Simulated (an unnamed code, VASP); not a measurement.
# ZrGeTe: VASP beside the unnamed code

One calculation is typed for both programs; each brings its own data sets. How far apart do they land? Of the first pair: The cell is taken from a series of runs on this material, whose earlier steps may have relaxed, scaled, displaced or heated it; both programs get it as it stands.

Program: the unnamed code. Level of theory: plane waves, with VASP 6.6.1 beside it; BLYP with D3(BJ) and PBEsol with D3(BJ). Results are calculated unless marked as measured.

### 1. The starting structure

Symmetry: P4/nmm, No. 129, tetragonal system. Conventional cell: a = 3.866 Å, b = 3.866 Å, c = 8.599 Å, α = 90.00°, β = 90.00°, γ = 90.00°. Nearest to Zr lie 4 Ge at 2.88 Å and 5 Te at 2.93 to 3.26 Å. Nearest to Ge lie 4 Ge at 2.73 Å and 4 Zr at 2.88 Å. Nearest to Te lie 5 Zr at 2.93 to 3.26 Å. Farther neighbours and most contacts between anions are not listed.

### 2. The unnamed code: relaxation of cell and atoms, BLYP with D3(BJ)

The unnamed code runs on its default PAW (the set named soft_2) files.

The relaxed volume is the usual yardstick between codes: in a stiff, nearly cubic crystal its relative difference is about their pressure difference at one cell divided by the bulk modulus.

File input.yaml:

```yaml
crystal:
  lattice:
    - [3.866, 0.0, 0.0]
    - [0.0, 3.866, 0.0]
    - [0.0, 0.0, 8.599]
  atoms:
    - { symbol: Zr, position: [0.0, 0.5, 0.249] }
    - { symbol: Zr, position: [0.5, 0.0, 0.751] }
    - { symbol: Ge, position: [0.0, 0.0, 0.0] }
    - { symbol: Ge, position: [0.5, 0.5, 0.0] }
    - { symbol: Te, position: [0.0, 0.5, 0.628] }
    - { symbol: Te, position: [0.5, 0.0, 0.372] }
kpoints:
  mp_grid: { grid: [8, 8, 4] }
hamiltonian:
  xc: blyp
  dispersion: d3bj
scf:
  occupations: { method: gaussian, width: 0.1 }
output:
  forces: true
  stress: true
  eigenvalues: true
  write_density: true
  write_potential: true
  elf: true
  volumetric_format: npy
relax:
  adjacent_minimum: "off"
  f_tol: 0.005
  max_steps: 60
  cell: { stress_tol: 0.03 }
```

Run with:

```bash
$ dft run input.yaml --threads 8 --pin off --max-ram 16384MiB --backend cpu --events-out ev --progress --plain --runs-dir out
```

Numbers of over 12 decimals in the logs are rounded to 6 here.

What it wrote:

```text
Engine: dft, aarch64-unknown-linux-gnu
Pseudopotentials: kind: paw
Pseudopotential: Zr, paw, valence charge 12, recommended cutoff 420 eV (normal), Zr.paw
Pseudopotential: Ge, paw, valence charge 14, recommended cutoff 420 eV (normal), Ge.paw
Pseudopotential: Te, paw, valence charge 16, recommended cutoff 420 eV (normal), Te.paw
Functional definition: BLYP
  parameter beta = 0.0042
  parameter a = 0.04918
  parameter b = 0.132
  parameter c = 0.2533
  parameter d = 0.349
  exchange = b88_x(beta = beta)
  correlation = lyp_c(a = a, b = b, c = c, d = d)
Crystal: 6 atoms, lattice volume = 128.520 Å³
Basis set: ecut = 420 eV, 2517 PW (Γ), exchange–correlation on 54×54×120 points (8 copies of the dense FFT grid, shifted against one another)
Bands: 51, of which v1, the nominal top of the filled ones, is band 42 counted from 1 (41 counted from 0)
Symmetry: 16 space group operations
Space group: P4/nmm (ITA 129), of the structure as read, at distance tolerance 5.0e-5 Å
k-points: 45 of 256
Non-local potential: Zr, projectors of the file, l = 0: 3, l = 1: 2, l = 2: 2, l = 3: 2
Non-local potential: Ge, projectors of the file, l = 0: 2, l = 1: 2, l = 2: 3, l = 3: 1
Non-local potential: Te, projectors of the file, l = 0: 2, l = 1: 2, l = 2: 2, l = 3: 2
PAW form: soft (Blöchl's): semilocal exchange-correlation on the pseudo side does not see the compensation charge
PAW frozen core: Zr, regenerated for the run's functional, and the local potential with it (the file was generated under x = pbe(κ = 0.804, μ = 0.219515), c = pbe(β = 0.066725))
PAW frozen core: Ge, regenerated for the run's functional, and the local potential with it (the file was generated under x = pbe(κ = 0.804, μ = 0.219515), c = pbe(β = 0.066725))
PAW frozen core: Te, regenerated for the run's functional, and the local potential with it (the file was generated under x = pbe(κ = 0.804, μ = 0.219515), c = pbe(β = 0.066725))
PAW one-centre angular grid: Zr, 590 points (default); XC on 64 Gauss nodes
PAW one-centre angular grid: Ge, 590 points (default); XC on 64 Gauss nodes
PAW one-centre angular grid: Te, 590 points (default); XC on 64 Gauss nodes
Initial density: superposition of atomic densities (neutral atoms: chi_scale 0, normalization atom), corrected by the library's trained network
Initial wavefunctions: pseudopotential atomic-orbital guess
Functional: x = b88, c = lyp
SCF iter   1: F=—  HF=-31008.707376 eV  |F-HF|=—  |Δ(HF+E_count)|=         —  Δρ=8.52e-3  dr2=1.27e-1  ethr=1.77e-3  ⟨swp⟩=6.8  Hψ=9317  notcnv=0
preconditioner: auto → Kerker (q_TF=auto, 2.542 Å⁻¹)  [metal: Δε(μ)=0.062 eV  Ē_g=7.292 eV  σ=0.100 eV  W_gap=0.33  n_scr=38 (ndim 8)  ℏωp=17.3 eV  f_vac=0.000  D(μ)=0.90/eV (n_scr^D=2)]
SCF iter   2: F=—  HF=-31008.691174 eV  |F-HF|=—  |Δ(HF+E_count)|=   1.62e-2  Δρ=5.28e-3  dr2=5.48e-2  ethr=1.51e-4  ⟨swp⟩=1.1  Hψ=2659  notcnv=0
SCF iter   3: F=—  HF=-31008.681485 eV  |F-HF|=—  |Δ(HF+E_count)|=   9.69e-3  Δρ=1.08e-3  dr2=3.18e-3  ethr=6.52e-5  ⟨swp⟩=2.0  Hψ=2781  notcnv=0
SCF iter   4: F=—  HF=-31008.681115 eV  |F-HF|=—  |Δ(HF+E_count)|=   3.70e-4  Δρ=5.03e-4  dr2=4.62e-4  ethr=3.78e-6  ⟨swp⟩=2.0  Hψ=3248  notcnv=0
SCF iter   5: F=—  HF=-31008.681150 eV  |F-HF|=—  |Δ(HF+E_count)|=   3.45e-5  Δρ=2.00e-4  dr2=1.30e-4  ethr=5.50e-7  ⟨swp⟩=2.0  Hψ=3283  notcnv=0
SCF iter   6: F=—  HF=-31008.681116 eV  |F-HF|=—  |Δ(HF+E_count)|=   3.34e-5  Δρ=9.50e-5  dr2=2.99e-5  ethr=1.55e-7  ⟨swp⟩=2.0  Hψ=3276  notcnv=0
SCF iter   7: F=—  HF=-31008.681140 eV  |F-HF|=—  |Δ(HF+E_count)|=   2.33e-5  Δρ=2.64e-5  dr2=2.51e-6  ethr=3.56e-8  ⟨swp⟩=3.0  Hψ=4139  notcnv=0
SCF iter   8: F=—  HF=-31008.681139 eV  |F-HF|=—  |Δ(HF+E_count)|=   1.74e-7  Δρ=7.79e-6  dr2=1.81e-7  ethr=2.98e-9  ⟨swp⟩=2.0  Hψ=3276  notcnv=0
SCF iter   9: F=-31008.681139 eV  HF=-31008.681139 eV  |F-HF|=3.46e-9  |Δ(HF+E_count)|=   2.61e-8  Δρ=2.07e-6  dr2=1.05e-8  ethr=1.19e-10  ⟨swp⟩=13.8  Hψ=15759  notcnv=0
SCF 1 converged in 9 iterations: F = -31008.681139 eV  dr2 = 1.05e-8
  greatest PAW one-centre occupation: 0.999 electrons in one spin orbital (limit 2), on the Te atom at site 5 (counted from 0), in its partial waves of l = 2
relax step   1: F+E_penalty+E_count = -31008.68113946 eV  Δ(F+E_penalty+E_count) = +0.000e0 eV  max|allowed force component| = 3.969e-1 eV/Å  Δτ_max = 0.0000 Å  P = -0.052 GPa  Ω = 128.520 Å³  (9 SCF iters, dr2 threshold 1.00e-7 eV, accepted)
[...]
relax step   4: F+E_penalty+E_count = -31008.70429053 eV  Δ(F+E_penalty+E_count) = -1.574e-4 eV  max|allowed force component| = 4.992e-3 eV/Å  Δτ_max = 0.0040 Å  P = -0.016 GPa  Ω = 128.230 Å³  energy of the carried Pulay correction = +7.158e-5 eV  (5 SCF iters, dr2 threshold 4.90e-8 eV, accepted)
[...]
relax step   5: F+E_penalty+E_count = -31008.70430623 eV  Δ(F+E_penalty+E_count) = -1.569e-5 eV  max|allowed force component| = 2.296e-3 eV/Å  Δτ_max = 0.0003 Å  P = +0.001 GPa  Ω = 128.210 Å³  energy of the carried Pulay correction = +7.650e-5 eV  (5 SCF iters, dr2 threshold 8.84e-9 eV, accepted)
[...]
relax step   6: F+E_penalty+E_count = -31008.70423866 eV  Δ(F+E_penalty+E_count) = +6.757e-5 eV  max|allowed force component| = 2.302e-3 eV/Å  Δτ_max = 0.0000 Å  P = +0.002 GPa  Ω = 128.210 Å³  stress off target by 1.27e-2 GPa  SCF on the basis re-selected at this cell (its energy is not comparable with the rows above)  (6 SCF iters)
basis re-selected at this cell: Δ(F+E_penalty+E_count) = +6.757e-5 eV, ΔP = +0.000 GPa vs the last step (what re-selecting the basis moved, of the pressure what is left beyond the Pulay correction that the steps carried, after the strain that the cell walked since its last selection, with what the two solves' SCF thresholds leave and, on support functions, any second-order correction that the steps lacked; it is no m [...]
SCF converged after 6 iterations
Free energy (F): -31008.704239 eV
Harris-Foulkes:  -31008.704239 eV  (|F-HF|=7.28e-12)
Internal energy: -31008.698397 eV  (E = F + TS)
E sigma→0 (E₀):  -31008.701318 eV
Entropy (-TS):   -0.005841 eV (-0.974 meV/atom)
Fermi energy:    14.382825 eV
--- Per-component energies (eV) ---
  E_band       = -696.280971
  E_kinetic    = 1263.551372
  E_local      = -7545.699382  (includes V_loc(G=0)·N_el)
  E_nonlocal   = 364.090245
  E_hartree    = 3736.205891
  E_xc         = -717.396997
  E_vxc        = -711.272942  (∫ρ·V_xc dr)
  E_paw        = -19364.751422  (= ΣΔE_a)
  E_vpaw       = -1539.362180  (= ΣTr[D̂ρ^β])
  E_aug_tail   = 0.000180  (compensation charges beyond the density's cutoff)
  E_ewald      = -8737.716106
  E_disp       = -7.310116  (pairwise vdW)
  E_core_change = 0.327938  (= ΣΔE_core)
  E_smearing   = -0.005841  (= −TS)
  E_closure    = 0.000000  (closes the sum)
  Σ components = -31008.704239   (vs F -31008.704239, Δ=0.00e0)
--- Forces (eV/Å), atoms counted from 1 ---
  atom   1  Zr    -0.00000000     0.00000000     0.00230246
  atom   2  Zr     0.00000000     0.00000000    -0.00230246
  atom   3  Ge    -0.00000000     0.00000000     0.00000000
  atom   4  Ge     0.00000000     0.00000000     0.00000000
  atom   5  Te     0.00000000     0.00000000    -0.00118158
  atom   6  Te    -0.00000000     0.00000000     0.00118158
  max |Σ_I F_I| component: 1.73e-18 eV/Å
--- Stress (GPa, compression-positive) ---
        0.008640      -0.000000      -0.000000
       -0.000000       0.008640      -0.000000
       -0.000000      -0.000000      -0.012686
  P = ⅓ Tr σ = 0.0015 GPa (0.015 kbar)
--- Band table (eV; the first three rows and the last of 45) ---
  k-point 0: bands = [... 38 lower, 12.3239, 13.2279, 13.2279, 14.1749, 14.2931, 14.3968, 15.3683, 15.4538, ... 5 higher]
  k-point 1: bands = [... 38 lower, 12.2633, 13.3221, 13.3221, 13.6498, 14.3190, 14.5551, 15.3804, 15.4410, ... 5 higher]
  k-point 2: bands = [... 38 lower, 12.2403, 12.4670, 13.4078, 13.4078, 14.4680, 14.7729, 15.4076, 15.4132, ... 5 higher]
  k-point 44: bands = [... 38 lower, 11.5314, 11.5314, 12.4030, 12.4030, 15.7978, 15.7978, 16.6580, 16.6580, ... 5 higher]
--- Relaxed structure (5 steps of the walk, 4 accepted, 1 SCFs on fresh bases) ---
  F+E_penalty+E_count = -31008.70423866 eV   max|allowed force component| = 2.302e-3 eV/Å   (the final SCF, on the basis selected at the relaxed cell)
  cell:  # Å, volume = 128.2105 Å³
    - [3.857499, 0, 0.0]
    - [0, 3.857499, 0.0]
    - [0.0, 0.0, 8.616123]
  atoms:
    - { symbol: Zr, position: [0, 0.500000, 0.246750] }
    - { symbol: Zr, position: [0.500000, 0, 0.753250] }
    - { symbol: Ge, position: [0, 0, 0] }
    - { symbol: Ge, position: [0.500000, 0.500000, 0] }
    - { symbol: Te, position: [0, 0.500000, 0.623177] }
    - { symbol: Te, position: [0.500000, 0, 0.376823] }
```

Run time: 17 s. Hardware: 8 threads of Arm Neoverse V2, shared host; peak memory 0.8 GiB.

[end of part 1 of 2]

[Lines on the potential files, build, host, timing and source positions are cut from VASP's logs without a mark.]

[Logs are printed without paths, hosts, clocks, repeated set-up lines and the standing remarks that a program may print on its own settings, such as how far it seeks lower states.]

[Hosts, paths, dates, database ids (printed as entryN), source tags and the programs' standing remarks are cut or masked in the printed files.]

[VASP runs that did not converge can be left out without a line of their own.]
